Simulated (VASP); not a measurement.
# LuBi under changes of volume

One of the cells (30.445 Å³/atom); the others are scaled copies at fixed shape and fractional positions:

```
Bi Lu
1.0
     0.00000    3.12251    3.12251
     3.12251    0.00000    3.12251
     3.12251    3.12251    0.00000
Bi Lu
1 1
Cartesian
  0.0000 0.0000 0.0000
  3.1225 3.1225 3.1225
```

The cell comes from a database or a generator and needn't be the stable form of this composition.

| Item | Value |
| --- | --- |
| Program | VASP 6.6.1 |
| Functional | PBE |
| Potentials or basis | VASP PAW PBE potentials, release 64 (Bi_d, Lu) |
| Cutoff | 520 eV |
| k mesh | 8 × 8 × 8 |
| Occupations | fermi-dirac, width 0.05 eV |
| Spin | no spin polarisation |

```tsv
volume (Å³/atom)	energy over the lowest point (meV/atom)	pressure (GPa)
28.057	35.86	5.2
28.654	19.22	3.6
29.251	?	?
30.445	0.00	-0.2
31.042	2.25	-1.2
31.639	8.14	-2.1
```

Question: What does the run at 29.251 Å³/atom give?

Answer: Energy over the lowest point 8.04 meV/atom; pressure 2.2 GPa.

Worked out: A Birch-Murnaghan fit of order 3 (a polynomial in V^(-2/3)) to the other rows has its minimum at 30.40 Å³/atom with B0 = V·E''(V) = 55 GPa and B' = 4.1. It gives 8.04 meV/atom at 29.251 Å³/atom, against the run's 8.04, and -dE/dV = 2.3 GPa, against 2.2.

Energies are extrapolated to zero smearing.

Cost: 6 timed runs behind this (PBE equation of state; inputs of 2 atoms) took 33 to 60 s of wall time each (median 49 s), on one MPI rank of Intel Xeon Platinum 8488C (Sapphire Rapids). Launch command: `mpirun -np 1 vasp_std > vasp.out`. The hosts were shared with other jobs, which can slow a run.
